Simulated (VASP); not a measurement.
# CaGe2Pd2 (I4/mmm) in VASP: single point with r2SCAN+D4

Aim: the single point of CaGe2Pd2 with r2SCAN+D4.

Program: VASP 6.6.1. These are calculated values, not measurements. Logs are shortened: lines on timing, memory, paths and dates and some standing lists are left out, and cuts for length are marked.

## Step 1: The cell of the first run

It takes space group I4/mmm (No. 139, tetragonal). Conventional cell: a = 4.323 Å, b = 4.323 Å, c = 10.146 Å, α = 90.00°, β = 90.00°, γ = 90.00°. Within 4.4 Å of Ca (site symmetry 4/mmm) lie 10 Ge at 3.31 to 3.82 Å and 8 Pd at 3.33 Å and 4 Ca at 4.32 Å. Within 3.4 Å of Ge (site symmetry 4mm) lie 1 Ge at 2.51 Å and 4 Pd at 2.51 Å and 4 Ca at 3.31 Å. Within 3.4 Å of Pd (site symmetry -4m2) lie 4 Ge at 2.51 Å and 4 Pd at 3.06 Å and 4 Ca at 3.33 Å.

## Step 2: Single point, r2SCAN+D4

POSCAR reads:

```
CaGe2Pd2
1.0
   -2.1617381257      2.1617381257      5.0728506417
    2.1617381257     -2.1617381257      5.0728506417
    2.1617381257      2.1617381257     -5.0728506417
Ca Ge Pd
1 2 2
Direct
    0.0000000000      0.0000000000      0.0000000000
    0.3762140000      0.3762140000      0.0000000000
    0.6237860000      0.6237860000      0.0000000000
    0.7500000000      0.2500000000      0.5000000000
    0.2500000000      0.7500000000      0.5000000000
```

INCAR.step1 reads:

```
  ALGO = Normal
  EDIFF = 1E-4
  ENCUT = 520
  GGA = PE
  ISMEAR = 1
  LASPH = True
  LCHARG = False
  LREAL = False
  LWAVE = True
  NBANDS = 37
  NELM = 60
  PREC = Accurate
  SIGMA = 0.2
```

INCAR.step2 reads:

```
  ALGO = Normal
  EDIFF = 1E-6
  ENCUT = 520
  ISIF = 2
  ISMEAR = 1
  ISTART = 1
  IVDW = 13
  LASPH = True
  LCHARG = True
  LELF = True
  LMIXTAU = True
  LREAL = False
  LVHAR = True
  LWAVE = False
  METAGGA = R2SCAN
  NBANDS = 37
  NELM = 60
  PREC = Accurate
  SIGMA = 0.2
  VDW_A1 = 0.51559235
  VDW_A2 = 5.77342911
  VDW_S6 = 1.0
  VDW_S8 = 0.6018749
```

KPOINTS reads:

```
k-points
0
Gamma
  9 9 9
```

Potentials or basis: VASP PAW PBE potentials, release 64 (Ca_sv, Ge_d, Pd).

Launch:

```console
$ cat potpaw_PBE.64/Ca_sv/POTCAR potpaw_PBE.64/Ge_d/POTCAR potpaw_PBE.64/Pd/POTCAR > POTCAR
$ cp INCAR.step1 INCAR
$ mpirun -np 1 vasp_std > vasp.out
$ cp INCAR.step2 INCAR
$ mpirun -np 1 vasp_std > vasp.out
```

OUTCAR:

```text
EDIFF = 1E-6
   ENCUT = 520
   ISIF = 2
   ISMEAR = 1
   ISTART = 1
   IVDW = 13
   LASPH = True
   LREAL = False
   METAGGA = R2SCAN
   NELM = 60
   PREC = Accurate

 ion  position               nearest neighbor table
   1  0.000  0.000  0.000-
   2  0.376  0.376  0.000-   3 2.51   4 2.51   5 2.51   5 2.51   4 2.51
   3  0.624  0.624  0.000-   2 2.51   4 2.51   5 2.51   4 2.51   5 2.51
   4  0.750  0.250  0.500-   2 2.51   3 2.51   2 2.51   3 2.51   5 3.06   5 3.06   5 3.06   5 3.06

   5  0.250  0.750  0.500-   2 2.51   3 2.51   2 2.51   3 2.51   4 3.06   4 3.06   4 3.06   4 3.06

  LATTYP: Found a body centered tetragonal cell.
 ALAT       =     4.3234762514
 C/A-ratio  =     2.3466536401

  Lattice vectors:

 A1 = (  -2.1617381257,   2.1617381257,   5.0728506417)
 A2 = (   2.1617381257,  -2.1617381257,   5.0728506417)
 A3 = (   2.1617381257,   2.1617381257,  -5.0728506417)

Analysis of symmetry for initial positions (statically):
=====================================================================
 Subroutine PRICEL returns:
 Original cell was already a primitive cell.

 Routine SETGRP: Setting up the symmetry group for a
 body centered tetragonal supercell.

 Subroutine GETGRP returns: Found 16 space group operations
 (whereof 16 operations were pure point group operations)
 out of a pool of 16 trial point group operations.

The static configuration has the point symmetry D_4h.

Analysis of symmetry for dynamics (positions and initial velocities):
=====================================================================
 Subroutine PRICEL returns:
 Original cell was already a primitive cell.

 Routine SETGRP: Setting up the symmetry group for a
 body centered tetragonal supercell.

 Subroutine GETGRP returns: Found 16 space group operations
 (whereof 16 operations were pure point group operations)
 out of a pool of 16 trial point group operations.

The dynamic configuration has the point symmetry D_4h.

 Subroutine INISYM returns: Found 16 space group operations
 (whereof 16 operations are pure point group operations),
 and found     1 'primitive' translations

----------------------------------------------------------------------------------------

                                     Primitive cell

  volume of cell :      94.8240

  direct lattice vectors                    reciprocal lattice vectors
[... 95 lines left out ...]
   EDIFFG = 0.1E-04   stopping-criterion for IOM
   NSW    =      0    number of steps for IOM
   IBRION =     -1    ionic relax: 0-MD 1-quasi-New 2-CG
   NFREE  =      0    steps in history (QN), initial steepest desc. (CG)
   ISIF   =      2    stress and relaxation
   ISYM   =      2    0-nonsym 1-usesym 2-fastsym
   POTIM  = 0.5000    time-step for ionic-motion
   TEBEG  =    0.0;   TEEND  =   0.0 temperature during run
   PSTRESS=    0.0 pullay stress
   NELECT =      58.0000    total number of electrons
   NUPDOWN=      -1.0000    fix difference up-down
   EMIN   =  10.00;   EMAX   =-10.00  energy-range for DOS
   EFERMI =   0.00;   METHOD = LEGACY
   ISMEAR =     1;   SIGMA  =   0.20  broadening in eV -4-tet -1-fermi 0-gaus
   EFERMI_NEDOS =   21; number of points for ismear=-14 and -15
   IALGO  =     38    algorithm
   IMIX   =      4    mixing-type and parameters
     AMIX     =   0.40;   BMIX     =  1.00
     AMIX_MAG =   1.60;   BMIX_MAG =  1.00
  volume/ion in A,a.u.               =      18.96       127.98
  Fermi-wavevector in a.u.,A,eV,Ry     =   1.389669  2.626094 26.275304  1.931180
  Thomas-Fermi vector in A             =   2.513678
   LORBIT       =      0    0 simple, 1 ext, 2 COOP (PROOUT), +10 PAW based schemes
   METAGGA = R2SCAN    functional components
   LHFCALC =     F    Hartree Fock is set to
   AEXX    =    0.0000 exact exchange contribution
   IVDW    =    13    specifies the selected vdW correction
   LEPSILON=     F    determine dielectric tensor
   LRPA    =     F    only Hartree local field effects (RPA)
 non-spin polarized calculation
 Methfessel and Paxton  Order N= 1 SIGMA  =   0.20
  energy-cutoff  :      520.00
  volume of cell :       94.82
 maximum number of plane-waves:      2576
 NGX is ok and might be reduce to    48
   NGX = 23   NGY = 23   NGZ = 23

 number of electron      58.0000003 magnetization

 Free energy of the ion-electron system (eV)
  ---------------------------------------------------
  ext. energy  EPLUGINS =         0.00000000
  ---------------------------------------------------
  free energy    TOTEN  =       -84.36149188 eV

  energy without entropy =      -84.35690683  energy(sigma->0) =      -84.35996353

 E-fermi :   6.7815     XC(G=0): -12.0639

 val. band max:        6.7805503460   @ k =  -0.3333   0.3333   0.3333
 cond. band min:       6.7827178338   @ k =   0.4444   0.1111  -0.0000
 fundamental gap:      0.0021674877
 Fermi energy:         6.7815379435

 k-point     1 :       0.0000    0.0000    0.0000
  band No.  band energies     occupation
      1     -36.0744      2.00000
      2     -18.4727      2.00000
      3     -18.3994      2.00000
      4     -18.3994      2.00000
      5     -18.3407      2.00000
      6     -18.3331      2.00000
[... 949 lines left out ...]
     36      11.9405      0.00000
     37      12.2959      0.00000

 [... further k-points ...]

------------------------ aborting loop because EDIFF is reached ----------------------------------------

  DFT-D4 for vdW energy calculation

  Edisp (eV):   -0.57290

  FORCE on cell =-STRESS in cart. coord.  units (eV):
  Direction    XX          YY          ZZ          XY          YZ          ZX
  --------------------------------------------------------------------------------------
  -------------------------------------------------------------------------------------
  Total      -1.21838    -1.21838    -0.90162     0.00000    -0.00000     0.00000
  in kB     -20.58616   -20.58616   -15.23403     0.00000    -0.00000     0.00000
  external pressure =      -18.80 kB  Pullay stress =        0.00 kB

 VOLUME and BASIS-vectors are now :
 -----------------------------------------------------------------------------
  energy-cutoff  :      520.00
  volume of cell :       94.82
      direct lattice vectors                 reciprocal lattice vectors
    -2.161738126  2.161738126  5.072850642     0.000000000  0.231295361  0.098563911
     2.161738126 -2.161738126  5.072850642     0.231295361  0.000000000  0.098563911
     2.161738126  2.161738126 -5.072850642     0.231295361  0.231295361  0.000000000

 POSITION                                       TOTAL-FORCE (eV/Angst)
 -----------------------------------------------------------------------------------
      0.00000      0.00000      0.00000         0.000000      0.000000     -0.000000
      0.00000      0.00000      3.81695        -0.000000     -0.000000     -0.066558
      0.00000      0.00000      6.32875        -0.000000     -0.000000      0.066558
     -0.00000      2.16174      2.53643         0.000000      0.000000     -0.000000
      2.16174     -0.00000      2.53643         0.000000      0.000000      0.000000
 -----------------------------------------------------------------------------------
    total drift:                                0.000000     -0.000000      0.000000

  FREE ENERGIE OF THE ION-ELECTRON SYSTEM (eV)
  ---------------------------------------------------
  free  energy   TOTEN  =       -84.9343886128 eV

  energy  without entropy=      -84.9298035679  energy(sigma->0) =      -84.93286026
```

OUTCAR.step1:

```text
EDIFF = 1E-4
   ENCUT = 520
   GGA = PE
   ISMEAR = 1
[... 1195 lines left out ...]
      0.00000      0.00000      3.81695        -0.000000     -0.000000      0.029368
      0.00000      0.00000      6.32875        -0.000000     -0.000000     -0.029368
     -0.00000      2.16174      2.53643         0.000000      0.000000      0.000000
      2.16174     -0.00000      2.53643         0.000000      0.000000      0.000000
 -----------------------------------------------------------------------------------
    total drift:                                0.000000     -0.000000      0.000000

  FREE ENERGIE OF THE ION-ELECTRON SYSTEM (eV)
  ---------------------------------------------------
  free  energy   TOTEN  =       -24.9022008210 eV

  energy  without entropy=      -24.8978669815  energy(sigma->0) =      -24.90075621
```

OSZICAR.step1:

```text
N       E                     dE             d eps       ncg     rms          rms(c)
DAV:   1     0.608501235699E+03    0.60850E+03   -0.28007E+04  6895   0.344E+03
DAV:   2     0.666528598093E+02   -0.54185E+03   -0.52309E+03  5550   0.901E+02
DAV:   3    -0.197166468223E+02   -0.86370E+02   -0.84518E+02  5955   0.194E+02
DAV:   4    -0.254354700792E+02   -0.57188E+01   -0.56734E+01  7754   0.569E+01
DAV:   5    -0.256662827223E+02   -0.23081E+00   -0.23051E+00  8689   0.992E+00    0.105E+01
DAV:   6    -0.252034313113E+02    0.46285E+00   -0.61613E+00  6699   0.136E+01    0.583E+00
DAV:   7    -0.249398514915E+02    0.26358E+00   -0.11805E+00  6462   0.749E+00    0.322E+00
DAV:   8    -0.249095013368E+02    0.30350E-01   -0.14776E-01  7037   0.258E+00    0.619E-01
DAV:   9    -0.249021979296E+02    0.73034E-02   -0.35684E-02  7931   0.137E+00    0.168E-01
DAV:  10    -0.249021569760E+02    0.40954E-04   -0.28148E-03  7525   0.367E-01    0.817E-02
DAV:  11    -0.249022008210E+02   -0.43845E-04   -0.37294E-04  6037   0.107E-01
   1 F= -.24902201E+02 E0= -.24900756E+02  d E =-.433384E-02
```

Run time: 56 min. Hardware: 1 thread of Oxide Virtual Turin-like, shared host; peak memory 0.49 GiB.

What came out:

```
Free energy                : -84.9344 eV
Pressure                   : -1.9 GPa
Largest force              : 0.067 eV/Å
Band gap on the k mesh     : zero (bands 29 and 30 overlap by 1.87 eV)
Dispersion energy per atom : -0.115 eV
```

Forces on the atoms (eV/Å):
```
Ca   0.000  0.000  0.000
Ge   0.000  0.000 -0.067
Ge   0.000  0.000  0.067
Pd   0.000  0.000  0.000
Pd   0.000  0.000  0.000
```

Stress tensor (GPa, compression positive):
```
-2.06  0.00  0.00
 0.00 -2.06  0.00
 0.00  0.00 -1.52
```

Caveat: the PAW data sets were made with another functional, which shifts forces and pressure a little.
